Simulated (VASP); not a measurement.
# MoRu (P-6m2) in VASP: further runs, part 2 of 3

VASP 6.6.1.

## Step 3: Single point, PBEsol (one atom moved)

The input, INCAR:

```
SYSTEM = MoRu
  ALGO = Normal
  EDIFF = 1E-6
  ENCUT = 520
  GGA = PS
  ISIF = 2
  ISMEAR = 0
  LASPH = .TRUE.
  LCHARG = .FALSE.
  LREAL = .FALSE.
  LWAVE = .FALSE.
  NBANDS = 21
  NELM = 100
  PREC = Accurate
  SIGMA = 0.1
```

The input, KPOINTS:

```
k-points
0
G
  15 15 8
  0 0 0
```

The input, POSCAR:

```
MoRu
1.0
    2.7774147960      0.0000000000      0.0000000000
   -1.3887073980      2.4053117702      0.0000000000
    0.0000000000      0.0000000000      4.4637070000
Mo Ru
1 1
Direct
    0.6733440746      0.3353538581     -0.0198220896
    0.3333333300      0.6666666700      0.5000000000
```

Potentials or basis: VASP PAW PBE potentials, release 64 (Mo_sv, Ru_pv).

On the command line:

```console
cat potpaw_PBE.64/Mo_sv/POTCAR potpaw_PBE.64/Ru_pv/POTCAR > POTCAR
mpirun -np 1 vasp_std > vasp.out
```

OUTCAR:

```text
SYSTEM = MoRu
   EDIFF = 1E-6
   ENCUT = 520
   GGA = PS
   ISIF = 2
   ISMEAR = 0
   LASPH = .TRUE.
   LREAL = .FALSE.
   NELM = 100
   PREC = Accurate

 ion  position               nearest neighbor table
   1  0.673  0.335  0.980-   2 2.67   2 2.68   2 2.68   2 2.81   2 2.82   2 2.83
   2  0.333  0.667  0.500-   1 2.67   1 2.68   1 2.68   1 2.81   1 2.82   1 2.83

  LATTYP: Found a hexagonal cell.
 ALAT       =     2.7774147960
 C/A-ratio  =     1.6071445311

  Lattice vectors:

 A1 = (   2.7774147960,   0.0000000000,   0.0000000000)
 A2 = (  -1.3887073980,   2.4053117702,   0.0000000000)
 A3 = (   0.0000000000,   0.0000000000,   4.4637070000)

Analysis of symmetry for initial positions (statically):
=====================================================================
 Subroutine PRICEL returns:
 Original cell was already a primitive cell.

 Routine SETGRP: Setting up the symmetry group for a
 hexagonal supercell.

 Subroutine GETGRP returns: Found  1 space group operations
 (whereof  1 operations were pure point group operations)
 out of a pool of 24 trial point group operations.

The static configuration has the point symmetry C_1 .

Analysis of symmetry for dynamics (positions and initial velocities):
=====================================================================
 Subroutine PRICEL returns:
 Original cell was already a primitive cell.

 Routine SETGRP: Setting up the symmetry group for a
 hexagonal supercell.

 Subroutine GETGRP returns: Found  1 space group operations
 (whereof  1 operations were pure point group operations)
 out of a pool of 24 trial point group operations.

The dynamic configuration has the point symmetry C_1 .

 Subroutine INISYM returns: Found  1 space group operations
 (whereof  1 operations are pure point group operations),
 and found     1 'primitive' translations

----------------------------------------------------------------------------------------

                                     Primitive cell

  volume of cell :      29.8200

  direct lattice vectors                    reciprocal lattice vectors
     2.777414796  0.000000000  0.000000000     0.360047049  0.207873260  0.000000000
    -1.388707398  2.405311770  0.000000000     0.000000000  0.415746521  0.000000000
     0.000000000  0.000000000  4.463707000     0.000000000  0.000000000  0.224029041

  length of vectors
     2.777414796  2.777414796  4.463707000     0.415746521  0.415746521  0.224029041

  position of ions in fractional coordinates (direct lattice)
     0.673344075  0.335353858  0.980177910
     0.333333330  0.666666670  0.500000000

  ion indices of the primitive-cell ions
   primitive index   ion index
                 1           1
                 2           2

----------------------------------------------------------------------------------------

 KPOINTS: k-points

Automatic generation of k-mesh.
 Grid dimensions read from file:
 generate k-points for:   15   15    8

 Generating k-lattice:

  Cartesian coordinates                     Fractional coordinates (reciprocal lattice)
     0.024003137  0.013858217  0.000000000     0.066666667  0.000000000  0.000000000
     0.000000000  0.027716435  0.000000000     0.000000000  0.066666667  0.000000000
     0.000000000  0.000000000  0.028003630     0.000000000  0.000000000  0.125000000

  Length of vectors
     0.027716435  0.027716435  0.028003630

  Shift w.r.t. Gamma in fractional coordinates (k-lattice)
     0.000000000  0.000000000  0.000000000

 Subroutine IBZKPT returns following result:
 ===========================================

 Found    901 irreducible k-points:

 Following reciprocal coordinates:
            Coordinates               Weight
  0.000000  0.000000  0.000000      1.000000
  0.066667 -0.000000  0.000000      2.000000
  0.000000  0.066667  0.000000      2.000000
 -0.066667  0.066667  0.000000      2.000000
  0.133333  0.000000  0.000000      2.000000
  0.000000  0.133333  0.000000      2.000000
[... 16 lines left out ...]
  0.066667  0.066667  0.000000      2.000000
 -0.066667  0.133333  0.000000      2.000000
 [... further k-points ...]
   k-points           NKPTS =    901   k-points in BZ     NKDIM =    901   number of bands    NBANDS=     21
   number of dos      NEDOS =    301   number of ions     NIONS =      2
   total plane-waves  NPLWV =  20736
   dimension x,y,z NGX =    24 NGY =   24 NGZ =   36
   dimension x,y,z NGXF=    48 NGYF=   48 NGZF=   72
   ions per type =               1   1
   NGX,Y,Z   is equivalent  to a cutoff of  14.37, 14.37, 13.41 a.u.
   NGXF,Y,Z  is equivalent  to a cutoff of  28.73, 28.73, 26.82 a.u.
 SYSTEM =  MoRu
   PREC   = accura    normal or accurate (medium, high low for compatibility)
   ISTART =      0    job   : 0-new  1-cont  2-samecut
   ICHARG =      2    charge: 1-file 2-atom 10-const
   ISPIN  =      1    spin polarized calculation?
   LNONCOLLINEAR =      F non collinear calculations
   LSORBIT =      F    spin-orbit coupling
   LASPH  =      T    aspherical Exc in radial PAW
   ENCUT  =  520.0 eV  38.22 Ry    6.18 a.u.   5.16  5.16  8.30*2*pi/ulx,y,z
   NELM   =    100;   NELMIN=  2; NELMDL= -5     # of ELM steps
   EDIFF  = 0.1E-05   stopping-criterion for ELM
   LREAL  =      F    real-space projection
   EDIFFG = 0.1E-04   stopping-criterion for IOM
   NSW    =      0    number of steps for IOM
   IBRION =     -1    ionic relax: 0-MD 1-quasi-New 2-CG
   NFREE  =      0    steps in history (QN), initial steepest desc. (CG)
   ISIF   =      2    stress and relaxation
   ISYM   =      2    0-nonsym 1-usesym 2-fastsym
   POTIM  = 0.5000    time-step for ionic-motion
   TEBEG  =    0.0;   TEEND  =   0.0 temperature during run
   PSTRESS=    0.0 pullay stress
   NELECT =      28.0000    total number of electrons
   NUPDOWN=      -1.0000    fix difference up-down
   EMIN   =  10.00;   EMAX   =-10.00  energy-range for DOS
   EFERMI =   0.00;   METHOD = LEGACY
   ISMEAR =     0;   SIGMA  =   0.10  broadening in eV -4-tet -1-fermi 0-gaus
   EFERMI_NEDOS =   21; number of points for ismear=-14 and -15
   IALGO  =     38    algorithm
   IMIX   =      4    mixing-type and parameters
     AMIX     =   0.40;   BMIX     =  1.00
     AMIX_MAG =   1.60;   BMIX_MAG =  1.00
  volume/ion in A,a.u.               =      14.91       100.62
  Fermi-wavevector in a.u.,A,eV,Ry     =   1.603091  3.029403 34.965633  2.569902
  Thomas-Fermi vector in A             =   2.699809
   LORBIT       =      0    0 simple, 1 ext, 2 COOP (PROOUT), +10 PAW based schemes
   GGA     = PS    functional components
   LHFCALC =     F    Hartree Fock is set to
   AEXX    =    0.0000 exact exchange contribution
   IVDW    =     0    specifies the selected vdW correction
   LEPSILON=     F    determine dielectric tensor
   LRPA    =     F    only Hartree local field effects (RPA)
 non-spin polarized calculation
 Gauss-broadening in eV      SIGMA  =   0.10
  energy-cutoff  :      520.00
  volume of cell :       29.82
 maximum number of plane-waves:       817
 NGX is ok and might be reduce to    24
   NGX = 11   NGY = 11   NGZ = 17

 number of electron      27.9999999 magnetization

 Free energy of the ion-electron system (eV)
  ---------------------------------------------------
  ext. energy  EPLUGINS =         0.00000000
  ---------------------------------------------------
  free energy    TOTEN  =       -21.76202157 eV

  energy without entropy =      -21.75523515  energy(sigma->0) =      -21.75862836

 E-fermi :  11.8493     XC(G=0): -13.7403

 val. band max:       11.8484660266   @ k =   0.2000   0.3333  -0.2500
 cond. band min:      11.8508083502   @ k =   0.4667   0.3333   0.2500
 fundamental gap:      0.0023423236
 Fermi energy:        11.8492524750

 k-point     1 :       0.0000    0.0000    0.0000
  band No.  band energies     occupation
      1     -48.8145      2.00000
      2     -30.6283      2.00000
      3     -30.3344      2.00000
      4     -30.3319      2.00000
      5     -22.9400      2.00000
      6     -22.2508      2.00000
[... 13 lines left out ...]
     20      22.3294      0.00000
     21      22.7145      0.00000

 k-point     2 :       0.0667   -0.0000    0.0000
  band No.  band energies     occupation
      1     -48.8066      2.00000
      2     -30.6235      2.00000
      3     -30.3600      2.00000
      4     -30.3380      2.00000
      5     -22.9347      2.00000
      6     -22.3032      2.00000
[... 520 lines left out ...]
 k-point    24 :      -0.0667    0.1333    0.0000
  band No.  band energies     occupation
      1     -48.7915      2.00000
      2     -30.6144      2.00000
      3     -30.4054      2.00000
      4     -30.3530      2.00000
      5     -22.9242      2.00000
      6     -22.4057      2.00000
[... 13 lines left out ...]
     20      22.2961      0.00000
     21      22.7136      0.00000

 [... further k-points ...]
[... 5 lines left out ...]
  --------------------------------------------------------------------------------------
  -------------------------------------------------------------------------------------
  Total       -1.9725736     -1.9956314     -1.8373845      0.0385969     -0.0117771     -0.0373255
  in kB     -105.9829506   -107.2218056    -98.7194741      2.0737470     -0.6327611     -2.0054325
  external PRESSURE =    -103.9747434 kB  Pullay stress =       0.0000000 kB

 VOLUME and BASIS-vectors are now :
 -----------------------------------------------------------------------------
  energy-cutoff  :      520.00
  volume of cell :       29.82
      direct lattice vectors                 reciprocal lattice vectors
     2.777414796  0.000000000  0.000000000     0.360047049  0.207873260  0.000000000
    -1.388707398  2.405311770  0.000000000     0.000000000  0.415746521  0.000000000
     0.000000000  0.000000000  4.463707000     0.000000000  0.000000000  0.224029041

 POSITION                                       TOTAL-FORCE (eV/Angst)
 -----------------------------------------------------------------------------------
      1.40445      0.80663      4.37523        -0.052117     -0.016551      0.342951
     -0.00000      1.60354      2.23185         0.052117      0.016551     -0.342951
 -----------------------------------------------------------------------------------
    total drift:                               -0.000015     -0.000002      0.000028

  FREE ENERGIE OF THE ION-ELECTRON SYSTEM (eV)
  ---------------------------------------------------
  free  energy   TOTEN  =       -21.7620215664 eV

  energy  without entropy=      -21.7552351543  energy(sigma->0) =      -21.75862836
```

Wall time 2.7 min (1 thread of Intel Xeon 6975P-C (Granite Rapids), shared host); peak memory 0.62 GiB.

What came out:

| Property | Result |
| --- | --- |
| Free energy | -21.7620 eV |
| Pressure | -10.4 GPa |
| Largest force | 0.347 eV/Å |
| Band gap on the k mesh | none (metal or under the smearing width) |

Forces on the atoms (eV/Å):
```
Mo  -0.052 -0.017  0.343
Ru   0.052  0.017 -0.343
```

Stress tensor (GPa, compression positive):
```
-10.60   0.21  -0.20
  0.21 -10.72  -0.06
 -0.20  -0.06  -9.87
```

Caveat: the PAW data sets were made with another functional, which shifts forces and pressure a little.

## Step 4: Single point, PBEsol (all atoms moved at random, cell strained at random)

The input, INCAR:

```
SYSTEM = MoRu
PREC = Accurate
ENCUT = 520
EDIFF = 1E-6
ISMEAR = 0
SIGMA = 0.1
LREAL = .FALSE.
LASPH = .TRUE.
NELM = 100
ALGO = Normal
ISIF = 2
LWAVE = .FALSE.
LCHARG = .FALSE.
GGA = PS
NBANDS = 21
```

The input, KPOINTS:

```
Automatic mesh
0
G
  16 16 8
  0 0 0
```

The input, POSCAR:

```
MoRu
1.0
    2.8280748419     -0.0029996080      0.0017775455
   -1.4166351577      2.4265110776     -0.0202996387
    0.0028567725     -0.0360221155      4.5893603520
Mo Ru
1 1
Direct
    0.6677329852      0.3745670699     -0.0499517553
    0.3322670148      0.6254329301      0.5499517553
```

On the command line:

```console
cat potpaw_PBE.64/Mo_sv/POTCAR potpaw_PBE.64/Ru_pv/POTCAR > POTCAR
mpirun -np 1 vasp_std > vasp.out
```

Run time: 3.1 min. Hardware: 1 thread of Intel Xeon 6975P-C (Granite Rapids), shared host; peak memory 0.71 GiB.

Results (log left out):

- Free energy: -20.9577 eV
- Pressure: 0.3 GPa
- Largest force: 3.778 eV/Å
- Band gap on the k mesh: none (metal or under the smearing width)

Forces in eV/Å, atoms in the order of the input:
```
Mo   0.607 -0.792  3.643
Ru  -0.607  0.792 -3.643
```

Stress tensor (GPa, compression positive):
```
-0.02 -1.35  4.50
-1.35 -5.58 -4.96
 4.50 -4.96  6.52
```

Levels at points of the mesh, in eV from the Fermi level:
```
           k point  band 12  band 13  band 14  band 15  band 16  band 17
(0.00, 0.00, 0.00)    -2.11    -1.80    -1.12     0.34     1.01     2.49
(0.50, 0.00, 0.00)    -1.06    -0.92    -0.16     1.23     3.00     4.03
(0.00, 0.50, 0.00)    -0.51    -0.37     0.23     1.27     3.37     3.91
(0.50, 0.50, 0.00)    -1.51    -1.18    -0.38     1.18     3.05     4.20
(0.00, 0.00, 0.50)    -2.45    -2.06    -1.94     0.44     0.69     1.52
(0.50, 0.00, 0.50)    -1.12     0.69     1.14     1.82     2.31     2.58
(0.00, 0.50, 0.50)    -1.73     0.26     1.14     1.45     2.32     3.17
(0.50, 0.50, 0.50)    -1.42     1.03     1.18     1.94     2.07     2.58
```

Caveat: the PAW data sets were made with another functional, which shifts forces and pressure a little.

[end of part 2 of 3]
